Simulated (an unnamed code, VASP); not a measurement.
# Cross-check of SbPd between VASP and the unnamed code, part 2 of 2

Aim: how closely do two programs agree when they are given the same cell, functional and k mesh?

VASP 6.6.1 and the unnamed code.

So far: The starting structure; the unnamed code: relaxation of cell and atoms, LDA; VASP: relaxation of cell and atoms, LDA.

## Step 3: VASP: relaxation of cell and atoms, LDA (continued)

Level of this step: LDA; plane waves and PAW (Sb, Pd) (VASP).

Numbers of over 12 decimals in the logs are rounded to 6 here.

Parts of OUTCAR (step 3):

```text
ion  position               nearest neighbor table
   1  0.333  0.667  0.250-   3 2.74   4 2.74   3 2.74   4 2.74   3 2.74   4 2.74   2 3.65   2 3.65
                             2 3.65   2 3.65   2 3.65   2 3.65
   2  0.667  0.333  0.750-   3 2.74   4 2.74   3 2.74   4 2.74   3 2.74   4 2.74   1 3.65   1 3.65
                             1 3.65   1 3.65   1 3.65   1 3.65
   3  0.000  0.000  0.000-   1 2.74   2 2.74   1 2.74   2 2.74   2 2.74   1 2.74   4 2.80   4 2.80

  LATTYP: Found a hexagonal cell.
 ALAT       =     4.0753000000
 C/A-ratio  =     1.3719235394

 Subroutine GETGRP returns: Found 24 space group operations
 (whereof 12 operations were pure point group operations)

The static configuration has the point symmetry D_3d.
 The point group associated with its full space group is D_6h.

 Found     21 irreducible k-points:

   k-points           NKPTS =     21   k-points in BZ     NKDIM =     21   number of bands    NBANDS=     21

   dimension x,y,z NGX =    30 NGY =   30 NGZ =   42
   dimension x,y,z NGXF=    60 NGYF=   60 NGZF=   84

   ENCUT  =  520.0 eV  38.22 Ry    6.18 a.u.   7.58  7.58 10.40*2*pi/ulx,y,z

   NELECT =      30.0000    total number of electrons

 k-points in reciprocal lattice and weights: Automatic mesh
   0.00000000  0.00000000  0.00000000       0.007
   0.16666667  0.00000000  0.00000000       0.042
   0.33333333 -0.00000000  0.00000000       0.042
   0.50000000  0.00000000  0.00000000       0.021
   0.16666667  0.16666667  0.00000000       0.042
   0.33333333  0.16666667  0.00000000       0.083
   0.33333333  0.33333333  0.00000000       0.014
   0.00000000  0.00000000  0.25000000       0.014
   0.16666667  0.00000000  0.25000000       0.083
[...]
0.33333333  0.16666667  0.50000000       0.083
   0.33333333  0.33333333  0.50000000       0.014

 average (electrostatic) potential at core
       1 -82.9391       2 -82.9391       3 -71.2654       4 -71.2654

 E-fermi :   9.6097

 k-point     1 :       0.0000    0.0000    0.0000
  band No.  band energies     occupation
    ...
      9       6.1042      2.00000
     10       6.1042      2.00000
     11       7.1706      2.00000
     12       7.1706      2.00000
     13       9.5214      1.70775
     14      10.1860      0.00002
     15      10.1860      0.00002
     16      12.2939      0.00000
     17      12.7440      0.00000
     18      12.8712      0.00000
    ...

 k-point     2 :       0.1667    0.0000    0.0000
  band No.  band energies     occupation
    ...
     11       7.1281      2.00000
     12       7.1740      2.00000
     13       8.5620      2.00000
     14       9.3548      1.98785
     15       9.4939      1.82014
     16      11.2652      0.00000
     17      12.3833      0.00000
     18      12.9783      0.00000
     19      14.0689      0.00000
     20      15.7932      0.00000
    ...

 k-point     3 :       0.3333   -0.0000    0.0000
  band No.  band energies     occupation
    ...
     11       7.0290      2.00000
     12       7.0586      2.00000
     13       7.1863      2.00000
     14       8.1427      2.00000
     15       8.6023      2.00000
     16       9.7621      0.09056
     17      11.6889      0.00000
     18      13.4543      0.00000
     19      13.9362      0.00000
     20      15.3532      0.00000
    ...

  Total       -0.0187262     -0.0187262     -0.0063314      0.0000000      0.0000000      0.0000000
  in kB       -0.3797983     -0.3797983     -0.1284119      0.0000000      0.0000000      0.0000000
  external PRESSURE =      -0.2960028 kB  Pullay stress =       0.0000000 kB

  energy-cutoff  :      520.00
  volume of cell :       79.00
      direct lattice vectors                 reciprocal lattice vectors
     4.051183352  0.000000000  0.000000000     0.246841457  0.142513981  0.000000000
    -2.025591676  3.508427698 -0.000000000     0.000000000  0.285027963  0.000000000
     0.000000000  0.000000000  5.557928311    -0.000000000  0.000000000  0.179923156

 POSITION                                       TOTAL-FORCE (eV/Angst)
 -----------------------------------------------------------------------------------
     -0.00000      2.33895      1.38948        -0.000000     -0.000000      0.000000
      2.02559      1.16948      4.16845         0.000000      0.000000      0.000000
      0.00000      0.00000      0.00000         0.000000     -0.000000      0.000000
      0.00000      0.00000      2.77896         0.000000     -0.000000      0.000000
 -----------------------------------------------------------------------------------
    total drift:                               -0.000000      0.000000     -0.000000

  FREE ENERGIE OF THE ION-ELECTRON SYSTEM (eV)
  ---------------------------------------------------
  free  energy   TOTEN  =       -24.5844326755 eV

  energy  without entropy=      -24.5745039245  energy(sigma->0) =      -24.57946830

 reached required accuracy - stopping structural energy minimisation

 total charge
# of ion       s       p       d       tot
------------------------------------------
    1        1.162   1.192   0.064   2.418
    2        1.162   1.192   0.064   2.418
    3        0.478   0.544   8.631   9.654
    4        0.478   0.544   8.631   9.654
--------------------------------------------------
tot          3.280   3.473  17.390  24.143

[... 3 further parts left out ...]
```

CONTCAR:

```
SbPd
   1.00000000000000
     4.0511833523281071    0.0000000000000000    0.0000000000000000
    -2.0255916761640536    3.5084276984627802   -0.0000000000000000
     0.0000000000000000    0.0000000000000000    5.5579283114614855
  Sb              Pd
     2     2
Direct
     0.3333333332999970    0.6666666667000030    0.2500000000000000
     0.6666666667000030    0.3333333332999970    0.7500000000000000
     0.0000000000000000    0.0000000000000000    0.0000000000000000
     0.0000000000000000    0.0000000000000000    0.5000000000000000
```

The k-mesh is coarse for a metal. The PAW data sets were made with PBE, though LDA sets exist; this is a small mismatch.

## Step 4: Differences

Known differences besides the PAW data sets themselves: the two LDA forms differ slightly; both relaxations stop at a tolerance, which leaves soft axes loose, and VASP keeps its plane-wave basis; the data sets hold 66 valence electrons in the unnamed code (default PAW (the set named soft_2) files) and 30 in VASP; the cutoff is 420 eV in the unnamed code and 520 eV in VASP; the unnamed code makes its cores anew for this functional, VASP keeps those of its PBE data sets; the unnamed code adds a Pulay correction to the stress that steers its cell, VASP none. Total energies have different zeros and are not compared.

Both answers:

| quantity | unnamed code | VASP | difference |
| --- | --- | --- | --- |
| volume (Å³) | 78.67 | 79.00 | -0.41 % |
| edge a after relaxation, in the typed setting (Å) | 4.045 | 4.051 | -0.17 % |
| edge c after relaxation, in the typed setting (Å) | 5.553 | 5.558 | -0.08 % |

The walks stopped with 0.00 GPa left in the unnamed code and -0.03 GPa in VASP; each walk ends within a tolerance, so the volume difference is uncertain by about these residues over the bulk modulus, most in soft cells.

## Step 5: What came out

```yaml
difference_in_volume_relaxation_of_cell_and_atoms_lda: -0.41 %
```

The difference in volume is -0.41 % (relaxation of cell and atoms, LDA), within the 1.2 % picked in this series as the mark of a large difference, as far as the stopping tolerances let one tell. How closely two codes agree says nothing of how well the functional describes the real material.

Run times and hardware (cell relaxation, LDA, SbPd, 4 atoms, k-mesh 6×6×4), on shared hosts:

| program | cutoff | hardware | wall time |
| --- | --- | --- | --- |
| VASP | 520 eV | 2 MPI ranks of Intel Xeon 6975P-C (Granite Rapids) | not given |
| unnamed code | 420 eV | 4 threads of Arm Neoverse V1 | 4.2 s |

[Lines on the potential files, build, host, timing and source positions are cut from VASP's logs without a mark.]

[Logs are printed without paths, hosts, clocks, repeated set-up lines and the standing remarks that a program may print on its own settings, such as how far it seeks lower states.]

[Hosts, paths, dates, database ids (printed as entryN), source tags and the programs' standing remarks are cut or masked in the printed files.]
